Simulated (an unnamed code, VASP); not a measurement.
# PbS (Galena): VASP beside the unnamed code, part 2 of 2

Wanted: the spread between two codes on one cell, functional and k mesh. The structure shown is the end of the unnamed-code relaxation below.

VASP 6.6.1 and the unnamed code.

So far: The starting structure; the unnamed code: relaxation, HSE06.

## 3. VASP: single point, HSE06

Level of this step: HSE06; plane waves and PAW (Pb_d, S) (VASP).

The same cell, functional, mesh and smearing now go to VASP, with its own data sets.

Lines of VASP's logs that name or quote its potential files are left out.

The run reads the wave functions of an earlier VASP run, which isn't shown here.

The input, INCAR:

```
SYSTEM = PbS
PREC = Accurate
ENCUT = 400
EDIFF = 1E-06
NELM = 100
ISMEAR = 0
SIGMA = 0.01
LREAL = .FALSE.
ALGO = Normal
LHFCALC = .TRUE.
AEXX = 0.25
GGA = PE
HFSCREEN = 0.208
LASPH = .TRUE.
NBANDS = 16
PRECFOCK = Fast
LORBIT = 11
LWAVE = .FALSE.
LCHARG = .FALSE.
KPAR = 8
ISIF = 2
```

The input, POSCAR:

```
PbS
1.0
    0.0000000000      2.9844394414      2.9844394414
    2.9844394414      0.0000000000      2.9844394414
    2.9844394414      2.9844394414      0.0000000000
Pb S
1 1
Direct
    0.0000000000      0.0000000000      0.0000000000
    0.5000000000      0.5000000000      0.5000000000
```

The input, KPOINTS:

```
Automatic mesh
0
Gamma
6 6 6
0 0 0
```

PAW data sets: Pb_d and S (PBE family, release 64).

Command:

```console
$ mpirun -np 8 vasp_std
```

Numbers of over 12 decimals in the logs are rounded to 6 here.

Output:

```text
[banner, memory and clock lines left out]
running    8 mpi-ranks, on    1 nodes
 distrk:  each k-point on    1 cores,    8 groups
 distr:  one band on    1 cores,    1 groups

 POSCAR found type information on POSCAR PbS
 POSCAR found :  2 types and       2 ions
|                                                                             |
|           W    W    AA    RRRRR   N    N  II  N    N   GGGG   !!!           |
|           W    W   A  A   R    R  NN   N  II  NN   N  G    G  !!!           |
|           W    W  A    A  R    R  N N  N  II  N N  N  G       !!!           |
|           W WW W  AAAAAA  RRRRR   N  N N  II  N  N N  G  GGG   !            |
|           WW  WW  A    A  R   R   N   NN  II  N   NN  G    G                |
|           W    W  A    A  R    R  N    N  II  N    N   GGGG   !!!           |
|                                                                             |
|     For optimal performance we recommend to set                             |
|       NCORE = 2 up to number-of-cores-per-socket                            |
|     NCORE specifies how many cores store one orbital (NPAR=cpu/NCORE).      |
|     This setting can greatly improve the performance of VASP for DFT.       |
|     The default, NCORE=1 might be grossly inefficient on modern             |
|     multi-core architectures or massively parallel machines. Do your        |
|     Unfortunately you need to use the default for GW and RPA                |
|     calculations (for HF NCORE is supported but not extensively tested      |
|     yet).                                                                   |
|                                                                             |

 LDA part: xc-table for (Slater+PW92), standard interpolation
 found WAVECAR, reading the header
 POSCAR, INCAR and KPOINTS ok, starting setup
 FFT: planning ... GRIDC
 FFT: planning ... GRID_SOFT
 FFT: planning ... GRID
 reading WAVECAR
 the WAVECAR file was read successfully
 initial charge from wavefunction
 entering main loop
       N       E                     dE             d eps       ncg     rms          rms(c)
DAV:   1    -0.104043101284E+02   -0.10404E+02   -0.40427E-01   624   0.742E+00    0.934E-01
DAV:   2    -0.104083631514E+02   -0.40530E-02   -0.27148E-02   592   0.104E+00    0.543E-01
DAV:   3    -0.104073898144E+02    0.97334E-03   -0.22837E-03   792   0.513E-01    0.335E-01
DAV:   4    -0.104072284114E+02    0.16140E-03   -0.43729E-04   728   0.223E-01    0.192E-01
DAV:   5    -0.104071804757E+02    0.47936E-04   -0.52223E-05   736   0.942E-02    0.101E-01
DAV:   6    -0.104071608662E+02    0.19609E-04   -0.14464E-05   672   0.437E-02    0.476E-02
DAV:   7    -0.104071556142E+02    0.52521E-05   -0.50695E-06   672   0.202E-02    0.221E-02
DAV:   8    -0.104071542446E+02    0.13695E-05   -0.11952E-06   464   0.102E-02    0.119E-02
DAV:   9    -0.104071540514E+02    0.19323E-06   -0.65706E-07   432   0.708E-03
   1 F= -.10407154E+02 E0= -.10407154E+02  d E =-.205961E-33
```

From OUTCAR (step 3):

```text
ion  position               nearest neighbor table
   1  0.000  0.000  0.000-   2 2.98   2 2.98   2 2.98   2 2.98   2 2.98   2 2.98
   2  0.500  0.500  0.500-   1 2.98   1 2.98   1 2.98   1 2.98   1 2.98   1 2.98

  LATTYP: Found a face centered cubic cell.
 ALAT       =     5.9688788828

 Subroutine GETGRP returns: Found 48 space group operations
 (whereof 48 operations were pure point group operations)

The static configuration has the point symmetry O_h .

 Found     16 irreducible k-points:

   k-points           NKPTS =     16   k-points in BZ     NKDIM =    216   number of bands    NBANDS=     16

   dimension x,y,z NGX =    28 NGY =   28 NGZ =   28
   dimension x,y,z NGXF=    56 NGYF=   56 NGZF=   56

   ENCUT  =  400.0 eV  29.40 Ry    5.42 a.u.   6.88  6.88  6.88*2*pi/ulx,y,z

   NELECT =      20.0000    total number of electrons

 k-points in reciprocal lattice and weights: Automatic mesh
   0.00000000  0.00000000  0.00000000       0.005
   0.16666667  0.00000000  0.00000000       0.037
   0.33333333  0.00000000  0.00000000       0.037
   0.50000000  0.00000000  0.00000000       0.019
   0.16666667  0.16666667  0.00000000       0.028
   0.33333333  0.16666667  0.00000000       0.111
   0.50000000  0.16666667  0.00000000       0.111
  -0.33333333  0.16666667  0.00000000       0.111
  -0.16666667  0.16666667  0.00000000       0.056
[...]
-0.33333333  0.33333333  0.16666667       0.111
  -0.33333333  0.50000000  0.16666667       0.056

  exchange ACFDT corr.  =         0.00000000  see jH, gK, PRB 81, 115126

 average (electrostatic) potential at core
       1 -86.0322       2 -81.9573

 E-fermi :   5.3541

 k-point     1 :       0.0000    0.0000    0.0000
  band No.  band energies     occupation
    ...
      6      -9.6763      2.00000
      7      -1.1579      2.00000
      8       2.8401      2.00000
      9       2.8401      2.00000
     10       2.8401      2.00000
     11      11.2757      0.00000
     12      11.2757      0.00000
     13      11.2757      0.00000
     14      12.7613      0.00000
     15      12.7613      0.00000
    ...

 k-point     2 :       0.1667    0.0000    0.0000
  band No.  band energies     occupation
    ...
      6      -9.4332      2.00000
      7      -2.0157      2.00000
      8       2.9169      2.00000
      9       2.9169      2.00000
     10       3.4978      2.00000
     11       9.3406      0.00000
     12       9.9866      0.00000
     13       9.9866      0.00000
     14      12.6834      0.00000
     15      13.4031      0.00000
    ...

 k-point     3 :       0.3333    0.0000    0.0000
  band No.  band energies     occupation
    ...
      6      -8.8249      2.00000
      7      -3.4947      2.00000
      8       3.1094      2.00000
      9       3.1094      2.00000
     10       4.5408      2.00000
     11       7.2493      0.00000
     12       8.4352      0.00000
     13       8.4352      0.00000
     14      13.3996      0.00000
     15      14.8980      0.00000
    ...

  Total       -0.0350471     -0.0350471     -0.0350471      0.0000000     -0.0000000     -0.0000000
  in kB       -1.0561967     -1.0561967     -1.0561967      0.0000000     -0.0000000     -0.0000000
  external PRESSURE =      -1.0561967 kB  Pullay stress =       0.0000000 kB

  energy-cutoff  :      400.00
  volume of cell :       53.16
      direct lattice vectors                 reciprocal lattice vectors
     0.000000000  2.984439441  2.984439441    -0.167535649  0.167535649  0.167535649
     2.984439441  0.000000000  2.984439441     0.167535649 -0.167535649  0.167535649
     2.984439441  2.984439441  0.000000000     0.167535649  0.167535649 -0.167535649

 POSITION                                       TOTAL-FORCE (eV/Angst)
 -----------------------------------------------------------------------------------
      0.00000      0.00000      0.00000         0.000000     -0.000000     -0.000000
      2.98444      2.98444      2.98444        -0.000000      0.000000      0.000000
 -----------------------------------------------------------------------------------
    total drift:                               -0.000001     -0.000001     -0.000001

  FREE ENERGIE OF THE ION-ELECTRON SYSTEM (eV)
  ---------------------------------------------------
  free  energy   TOTEN  =       -10.4071540514 eV

  energy  without entropy=      -10.4071540514  energy(sigma->0) =      -10.40715405

 total charge
# of ion       s       p       d       tot
------------------------------------------
    1        1.524   0.458   9.849  11.830
    2        1.341   2.356   0.000   3.697
--------------------------------------------------
tot          2.865   2.814   9.849  15.527

[... 3 further parts left out ...]
```

The run ends at a pressure of -0.11 GPa.

## 4. Side by side

Known differences besides the potentials themselves: exact exchange at q = 0 is treated differently, which shows on coarse meshes; VASP keeps PBE cores, the unnamed code makes them for the functional; the cutoff is 420 eV in the unnamed code and 400 eV in VASP; the unnamed code's pressure holds a Pulay correction, VASP's none; VASP takes a coarser grid for exact exchange (PRECFOCK = Fast). Total energies have different zeros and are not compared.

Both answers:

| quantity | unnamed code | VASP | difference |
| --- | --- | --- | --- |
| pressure (GPa) | -0.02 | -0.11 | +0.08 |
| gap on the k mesh (eV) | 0.865 | 0.870 | -0.006 |

A gap on the mesh is an upper bound, since the band edges may lie between its points; neither run holds spin-orbit coupling, which can move the band edges of a compound of Pb.

## 5. Results

- difference in gap on the k mesh (single point, HSE06): -0.0056 eV

**Reading.** The difference in gap on the k mesh is -0.0056 eV (single point, HSE06), within the 0.08 eV picked in this series as the mark of a large difference. 1 further pair of this series is not shown here. How closely two codes agree says nothing of how well the functional describes the real material.

[Lines on the potential files, build, host, timing and source positions are cut from VASP's logs without a mark.]

[Logs are printed without paths, hosts, clocks, repeated set-up lines and the standing remarks that a program may print on its own settings, such as how far it seeks lower states.]

[Hosts, paths, dates, database ids (printed as entryN), source tags and the programs' standing remarks are cut or masked in the printed files.]

[VASP runs that did not converge can be left out without a line of their own.]
